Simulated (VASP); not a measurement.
# A VASP study of BN (LDA): structure first, properties next, part 3 of 7

What structure and properties does LDA give BN, and how near are they to the measured ones? The start is a cell from a database of measured crystal structures.

VASP 6.6.1; LDA; plane waves and PAW (B, N).

So far, gap on the k-mesh (eV): step 2 (relaxing cell and atoms (LDA)) 4.23; step 3 (second relaxation) 4.23. The relaxed cell has a = 2.491, c = 6.466 Å (conventional setting).

The database entry behind the starting cell differs from later determinations by our own check (about 0.3 % short, minor phase), so it need not match the best structure at ambient conditions.

### 5. Bands along the symmetry lines (LDA)

Levels along the symmetry lines show where the bands peak and cross; KPOINTS_OPT computes them in the converged potential.

The input, INCAR:

```
SYSTEM = BN
PREC = Accurate
ENCUT = 520
EDIFF = 1E-06
NELM = 100
ISMEAR = 0
SIGMA = 0.05
LREAL = .FALSE.
ALGO = Normal
GGA = CA
NBANDS = 22
LORBIT = 11
LWAVE = .FALSE.
LCHARG = .FALSE.
KPAR = 4
```

The input, POSCAR:

```
BN
1.0
    2.4905852083      0.0000000000      0.0000000000
   -1.2452926041      2.1569100607      0.0000000000
    0.0000000000      0.0000000000      6.4663671138
B N
2 2
Direct
    0.3333333333      0.6666666667      0.2500000000
    0.6666666667      0.3333333333      0.7500000000
    0.3333333333      0.6666666667      0.7500000000
    0.6666666667      0.3333333333      0.2500000000
```

The input, KPOINTS:

```
Automatic mesh
0
Gamma
9 9 3
0 0 0
```

The input, KPOINTS_OPT:

```
Line mode
16
Line-mode
Reciprocal
  0.00000000   0.00000000   0.00000000 GAMMA
  0.50000000   0.00000000   0.00000000 M

  0.50000000   0.00000000   0.00000000 M
  0.33333333   0.33333333   0.00000000 K

  0.33333333   0.33333333   0.00000000 K
  0.00000000   0.00000000   0.00000000 GAMMA

  0.00000000   0.00000000   0.00000000 GAMMA
  0.00000000   0.00000000   0.50000000 A

  0.00000000   0.00000000   0.50000000 A
  0.50000000   0.00000000   0.50000000 L

  0.50000000   0.00000000   0.50000000 L
  0.33333333   0.33333333   0.50000000 H

  0.33333333   0.33333333   0.50000000 H
  0.00000000   0.00000000   0.50000000 A

  0.50000000   0.00000000   0.50000000 L
  0.50000000   0.00000000   0.00000000 M

  0.33333333   0.33333333   0.00000000 K
  0.33333333   0.33333333   0.50000000 H
```

Potentials, in the order of the species: B and N (LDA family, release 64).

Launch:

```sh
$ mpirun -np 4 vasp_std
```

Output:

```text
[... set-up lines as in an earlier step ...]
 entering main loop
       N       E                     dE             d eps       ncg     rms          rms(c)
DAV:   1     0.372398973194E+02    0.37240E+02   -0.75352E+03  1056   0.675E+02
DAV:   2    -0.404212903218E+02   -0.77661E+02   -0.72311E+02  1370   0.174E+02
DAV:   3    -0.426176072040E+02   -0.21963E+01   -0.21836E+01  1330   0.257E+01
DAV:   4    -0.426252820713E+02   -0.76749E-02   -0.76746E-02  1146   0.175E+00
DAV:   5    -0.426253222956E+02   -0.40224E-04   -0.40224E-04  1364   0.107E-01    0.111E+01
DAV:   6    -0.390692362984E+02    0.35561E+01   -0.28820E+00  1122   0.132E+01    0.484E+00
DAV:   7    -0.386988164143E+02    0.37042E+00   -0.39039E-01  1280   0.388E+00    0.304E+00
DAV:   8    -0.385837599797E+02    0.11506E+00   -0.18361E-01  1260   0.249E+00    0.405E-01
DAV:   9    -0.385806793219E+02    0.30807E-02   -0.81999E-03  1208   0.607E-01    0.204E-01
DAV:  10    -0.385806270390E+02    0.52283E-04   -0.68334E-04  1272   0.151E-01    0.287E-02
DAV:  11    -0.385806135496E+02    0.13489E-04   -0.30354E-05  1240   0.376E-02    0.151E-02
DAV:  12    -0.385806161650E+02   -0.26155E-05   -0.27486E-06  1256   0.957E-03    0.205E-03
DAV:  13    -0.385806161676E+02   -0.25743E-08   -0.35033E-08   714   0.142E-03
   1 F= -.38580616E+02 E0= -.38580616E+02  d E =-.110106E-18
 Start KPOINTS_OPT (optional k-point list driver)
k-point batch [1-24\144]
       N       E                     dE             ncg
DAV:   1     0.120352786669E+03   -0.12105E+05     1056
DAV:   2    -0.168030965193E+04   -0.18007E+04     1342
DAV:   3    -0.173475336374E+04   -0.54444E+02     1328
DAV:   4    -0.173490342075E+04   -0.15006E+00     1122
DAV:   5    -0.173490392104E+04   -0.50029E-03     1280
DAV:   6    -0.173490392384E+04   -0.27930E-05     1196
DAV:   7    -0.173490392386E+04   -0.17975E-07     1112
[...]
k-point batch [121-144\144]
       N       E                     dE             ncg
DAV:   1    -0.204814431855E+03   -0.20334E+05     1056
DAV:   2    -0.177754285031E+04   -0.15727E+04     1316
DAV:   3    -0.182224779232E+04   -0.44705E+02     1380
DAV:   4    -0.182237351347E+04   -0.12572E+00     1102
DAV:   5    -0.182237395756E+04   -0.44409E-03     1276
DAV:   6    -0.182237395982E+04   -0.22623E-05     1220
DAV:   7    -0.182237395984E+04   -0.23756E-07     1076
```

Wall time 7 s (4 MPI ranks of Intel Xeon 6975P-C (Granite Rapids), shared host); peak memory 0.59 GiB.

Parts of OUTCAR (step 5):

```text
   k-points           NKPTS =     24   k-points in BZ     NKDIM =     24   number of bands    NBANDS=     22

   NELECT =      16.0000    total number of electrons

 E-fermi :   2.7106

 k-point     1 :       0.0000    0.0000    0.0000
  band No.  band energies     occupation
    ...
      4      -1.5989      2.00000
      5       1.1161      2.00000
      6       1.1161      2.00000
      7       1.1640      2.00000
      8       1.1640      2.00000
      9       7.5665      0.00000
     10      12.8621      0.00000
     11      13.9906      0.00000
     12      13.9906      0.00000
     13      14.1454      0.00000
    ...

  Total        0.0078752      0.0078752     -0.0107803      0.0000000      0.0000000      0.0000000
  in kB        0.3632279      0.3632279     -0.4972192      0.0000000      0.0000000      0.0000000
  external PRESSURE =       0.0764122 kB  Pullay stress =       0.0000000 kB

 POSITION                                       TOTAL-FORCE (eV/Angst)
 -----------------------------------------------------------------------------------
     -0.00000      1.43794      1.61659         0.000000     -0.000000      0.000000
      1.24529      0.71897      4.84978        -0.000000      0.000000      0.000000
     -0.00000      1.43794      4.84978        -0.000000      0.000000      0.000000
      1.24529      0.71897      1.61659         0.000000     -0.000000      0.000000
 -----------------------------------------------------------------------------------
    total drift:                               -0.000000      0.000000      0.000000

  FREE ENERGIE OF THE ION-ELECTRON SYSTEM (eV)
  ---------------------------------------------------
  free  energy   TOTEN  =       -38.5806161676 eV

  energy  without entropy=      -38.5806161676  energy(sigma->0) =      -38.58061617

[... 8 parts as in an earlier step ...]

[... 8 further parts left out ...]
```

This step gave:

| Quantity | Value |
| --- | --- |
| SCF cycles | 13 |
| bands | 22 |
| Fermi energy | 2.711 eV |
| pressure | 0.007641 GPa |
| least gap on mesh and path | 4.023 eV |
| least direct gap on mesh and path | 4.447 eV |
| valence top at k | 0.3111, 0.3111, 0 |
| conduction bottom at k | 0.5, 0, 0 |
| least direct gap at k | 0.5, 0, 0 |

The electronic bands at the labelled points (eV, zero at the valence-band top; v1 is the highest filled band, c1 the lowest empty one):

```
          point     v4     v3     v2     v1    c1     c2     c3     c4
              Γ  -1.36  -1.36  -1.32  -1.32  5.09  10.38  11.51  11.51
0.47 of the way  -4.68  -2.88  -2.81  -2.80  6.71   9.05   9.62  10.70
              M  -4.23  -4.14  -1.62  -0.42  4.02   5.64   9.60  10.05
0.47 of the way  -5.42  -5.32  -1.22  -0.20  4.28   5.48  11.06  11.82
              K  -7.10  -7.10  -0.16  -0.16  4.78   4.78  10.29  13.12
0.47 of the way  -4.26  -4.19  -4.08  -1.94  7.88   7.90   8.11  12.29
              Γ  -1.36  -1.36  -1.32  -1.32  5.09  10.38  11.51  11.51
0.53 of the way  -1.36  -1.36  -1.32  -1.32  5.97   9.43  11.54  11.54
              A  -1.34  -1.34  -1.34  -1.34  7.67   7.67  11.59  11.59
0.53 of the way  -3.66  -3.66  -3.13  -3.13  8.00   8.00  10.25  10.25
              L  -4.19  -4.19  -0.99  -0.99  4.54   4.54  10.05  10.05
0.47 of the way  -5.37  -5.37  -0.66  -0.66  4.61   4.61  11.78  11.78
              H  -7.11  -7.11  -0.04  -0.04  4.48   4.48  11.60  11.60
0.47 of the way  -4.24  -4.24  -3.09  -3.09  7.64   7.64  11.00  11.00
              A  -1.34  -1.34  -1.34  -1.34  7.67   7.67  11.59  11.59
      jump to L  -4.19  -4.19  -0.99  -0.99  4.54   4.54  10.05  10.05
0.47 of the way  -4.21  -4.16  -1.41  -0.60  4.13   5.21   9.83  10.07
              M  -4.23  -4.14  -1.62  -0.42  4.02   5.64   9.60  10.05
      jump to K  -7.10  -7.10  -0.16  -0.16  4.78   4.78  10.29  13.12
0.53 of the way  -7.11  -7.11  -0.10  -0.10  4.61   4.61  10.68  12.83
              H  -7.11  -7.11  -0.04  -0.04  4.48   4.48  11.60  11.60
```

Of the projections kept (B, N), the largest for each band there; the rest of the weight can lie on other orbitals:

```
point      v4      v3      v2      v1      c1      c2      c3      c4
    Γ  N 0.69  N 0.69  N 0.69  N 0.69  N 1.00  N 0.96  B 0.82  B 0.82
    M  N 0.59  N 0.59  N 0.81  N 0.93  B 0.99  B 0.70  B 0.51  B 0.72
    K  B 0.52  B 0.52  N 0.98  N 0.98  B 0.93  B 0.93       -  N 0.80
    Γ  N 0.69  N 0.69  N 0.69  N 0.69  N 1.00  N 0.96  B 0.82  B 0.82
    A  N 0.69  N 0.69  N 0.69  N 0.69  N 0.97  N 0.97  B 0.82  B 0.82
    L  N 0.59  N 0.59  N 0.86  N 0.86  B 0.85  B 0.85  B 0.66  B 0.66
```

The electronic bands as a text plot (rows in eV, shown from -8.0 to 10.0 only):

```
    9.6 |   +   +++         ++                              ++
    8.9 |    +            + +     +
    8.1 |    +++           +        ++++              ++++
    7.4 |    +++          +        +    +                 +
    6.6 |   + +           + +     +      +          ++
    5.9 |  +   +++++    ++   ++           +                  +
    5.1 |++         +++++      +++                ++        +
    4.4 |       ++++++ +                   +++++++         ++++++
    3.6 |
    2.9 |
    2.1 |
    1.4 |
    0.6 |
   -0.1 |        ********                      ****          ****
   -0.9 |       *   **   *                 ****    *       **
   -1.6 |***  ** ***    * **  ********    *         *    ** **
   -2.4 | ****  *        *   **      **              *  **
   -3.1 |   ** *          * **        ****             **
   -3.9 |**** ****         * *****     * ****         **   ***
   -4.6 |    *    *       ***     *   **     *       * **
   -5.4 |   **     *        **     ***        *     * *  **
   -6.1 | **        *   ** *  ** **     *      *   *
   -6.9 |*    *      ***  *     *        *      *** **        ***
   -7.6 |      *      * **                         *          *
         Γ       M    K         Γ  A        L    H        A|LM|KH
```

The path lowers the gap by 0.21 eV against the mesh alone, so a band edge lies off the mesh.

The path shows an indirect gap of 4.02 eV (valence top between K and Γ, conduction bottom at M). The least direct gap is 4.45 eV.

### 6. Total and projected DOS (LDA)

A density of states needs more k-points than a total energy; ISMEAR = -5 takes tetrahedra, and LORBIT projects the states on the PAW spheres. The mesh is finer than in the run before.

INCAR: that of step 5 with these lines changed.

```diff
@@ -5,3 +5,3 @@
 NELM = 100
-ISMEAR = 0
+ISMEAR = -5
 SIGMA = 0.05
@@ -15 +15,2 @@
 KPAR = 4
+NEDOS = 2001
```

POSCAR is that of step 5.

The input, KPOINTS:

```
Automatic mesh
0
Gamma
13 13 5
0 0 0
```

Launch:

```sh
$ mpirun -np 4 vasp_std
```

Output:

```text
[... set-up lines as in an earlier step ...]
 entering main loop
       N       E                     dE             d eps       ncg     rms          rms(c)
DAV:   1     0.386081785092E+02    0.38608E+02   -0.75680E+03  2780   0.678E+02
DAV:   2    -0.402118828116E+02   -0.78820E+02   -0.73621E+02  3494   0.177E+02
DAV:   3    -0.426170469354E+02   -0.24052E+01   -0.23892E+01  3454   0.268E+01
DAV:   4    -0.426252881850E+02   -0.82412E-02   -0.82409E-02  2988   0.183E+00
DAV:   5    -0.426253307043E+02   -0.42519E-04   -0.42519E-04  3570   0.113E-01    0.111E+01
DAV:   6    -0.390696982574E+02    0.35556E+01   -0.28959E+00  2930   0.132E+01    0.484E+00
DAV:   7    -0.386989870638E+02    0.37071E+00   -0.38496E-01  3398   0.387E+00    0.304E+00
DAV:   8    -0.385839655484E+02    0.11502E+00   -0.18494E-01  3274   0.249E+00    0.408E-01
DAV:   9    -0.385807277768E+02    0.32378E-02   -0.76396E-03  3158   0.607E-01    0.204E-01
DAV:  10    -0.385806762149E+02    0.51562E-04   -0.66549E-04  3292   0.148E-01    0.274E-02
DAV:  11    -0.385806659169E+02    0.10298E-04   -0.28582E-05  3294   0.364E-02    0.157E-02
DAV:  12    -0.385806684081E+02   -0.24912E-05   -0.24583E-06  3180   0.936E-03    0.182E-03
DAV:  13    -0.385806684114E+02   -0.33012E-08   -0.34066E-08  1656   0.137E-03
   1 F= -.38580668E+02 E0= -.38580668E+02  d E =0.000000E+00
```

Elapsed: 5.4 s, on 4 MPI ranks; peak memory 0.59 GiB; 20 s of CPU time.

OUTCAR, selected parts (step 6):

```text
   k-points           NKPTS =     63   k-points in BZ     NKDIM =     63   number of bands    NBANDS=     22

   NELECT =      16.0000    total number of electrons

 E-fermi :   2.5028

 k-point     1 :       0.0000    0.0000    0.0000
  band No.  band energies     occupation
    ...
      4      -1.5989      2.00000
      5       1.1160      2.00000
      6       1.1160      2.00000
      7       1.1639      2.00000
      8       1.1639      2.00000
      9       7.5665      0.00000
     10      12.8621      0.00000
     11      13.9906      0.00000
     12      13.9906      0.00000
     13      14.1453      0.00000
    ...

  Total        0.0079992      0.0079992     -0.0117954      0.0000000      0.0000000      0.0000000
  in kB        0.3689464      0.3689464     -0.5440383      0.0000000      0.0000000      0.0000000
  external PRESSURE =       0.0646182 kB  Pullay stress =       0.0000000 kB

 POSITION                                       TOTAL-FORCE (eV/Angst)
 -----------------------------------------------------------------------------------
     -0.00000      1.43794      1.61659        -0.000000      0.000000      0.000000
      1.24529      0.71897      4.84978         0.000000     -0.000000      0.000000
     -0.00000      1.43794      4.84978         0.000000     -0.000000      0.000000
      1.24529      0.71897      1.61659        -0.000000      0.000000      0.000000
 -----------------------------------------------------------------------------------
    total drift:                               -0.000000      0.000000      0.000000

  FREE ENERGIE OF THE ION-ELECTRON SYSTEM (eV)
  ---------------------------------------------------
  free  energy   TOTEN  =       -38.5806684114 eV

  energy  without entropy=      -38.5806684114  energy(sigma->0) =      -38.58066841

[... 8 parts as in an earlier step ...]

[... 8 further parts left out ...]
```

Numbers from this step:

- irreducible k-points: 63
- Fermi energy: 2.503 eV
- pressure: 0.006462 GPa
- valence top at k: 0.3077, 0.3077, 0
- conduction bottom at k: 0.4615, 0.07692, 0
- least direct gap at k: 0.4615, 0.07692, 0
- gap on the k-mesh: 4.080 eV
- least direct gap on the k-mesh: 4.454 eV

The density of states has structure finer than the step of the table below, so its rows give means over 1 eV, whole bins alone (the curve runs from -12.0 to 12.1 eV). Peaks (eV: height): total -8.2: 2.33, -4.2: 2.86, -2.7: 2.59, 11.8: 3.87; N p -8.2: 0.927, -4.2: 1.37, -3.4: 1.02, -2.7: 1.32; B p -4.2: 0.846, 11.4: 0.798, 11.6: 0.784, 11.8: 0.947; B s -8.8: 0.373, -8.5: 0.427, -6.9: 0.574, 11.8: 0.235; N s 8.7: 0.116, 10.5: 0.149, 11.3: 0.144, 11.8: 0.182.

States under -12.0 eV and over 12.1 eV are left out. Density of states against energy, zero at the valence-band top; means over each step; values in states/eV/cell:

```
energy (eV)  total      N p     B p      B s      N s
        -10      0        0       0        0        0
         -9  0.478    0.185  0.0465    0.139  0.00663
         -8   1.36    0.540   0.233    0.274   0.0392
         -7  0.815    0.335   0.124    0.179   0.0380
         -6   1.19    0.493   0.233    0.179   0.0338
         -5   1.52    0.672   0.382    0.123   0.0271
         -4   2.09    0.994   0.593   0.0670   0.0204
         -3   1.66    0.800   0.404   0.0257  0.00972
         -2   1.50    0.759   0.302  0.00764  0.00421
         -1   1.09    0.562  0.1000   8.0e-4   5.7e-4
          0  0.374    0.218  0.0125   2.2e-4   5.8e-5
          1      0        0       0        0        0
          2      0        0       0        0        0
          3      0        0       0        0        0
          4  0.183  0.00483  0.0786        0   2.6e-4
          5   1.07   0.0856   0.457        0  0.00339
          6  0.892    0.142   0.277   1.5e-4   0.0174
          7  0.934    0.184   0.175   5.1e-4   0.0381
          8  0.476    0.141  0.0732   5.4e-4   0.0144
          9  0.776    0.195  0.0918  0.00975   0.0412
         10   1.13    0.130   0.153    0.103    0.101
         11   1.61    0.128   0.333    0.123    0.121
```

The gap on this mesh is 4.08 eV, over the 4.02 eV of the band run, since this mesh misses a band edge. In the top eV of the valence band the largest shares in the PAW spheres are N p 55 % and B p 5 %; in the lowest eV of the conduction band, B p 45 %. The rest lies in smaller channels or between the spheres.

[end of part 3 of 7]

[Lines on the potential files, build, host, timing and source positions are cut from VASP's logs without a mark.]

[Logs are printed without paths, hosts, clocks, repeated set-up lines and the standing remarks that a program may print on its own settings, such as how far it seeks lower states.]

[Hosts, paths, dates, database ids (printed as entryN), source tags and the programs' standing remarks are cut or masked in the printed files.]

[A measured line is paired with the nearest computed mode of its activity, which favours agreement.]

[In band tables of VASP the shares of atoms and orbitals are scaled to a sum of 1 inside the atoms' spheres.]
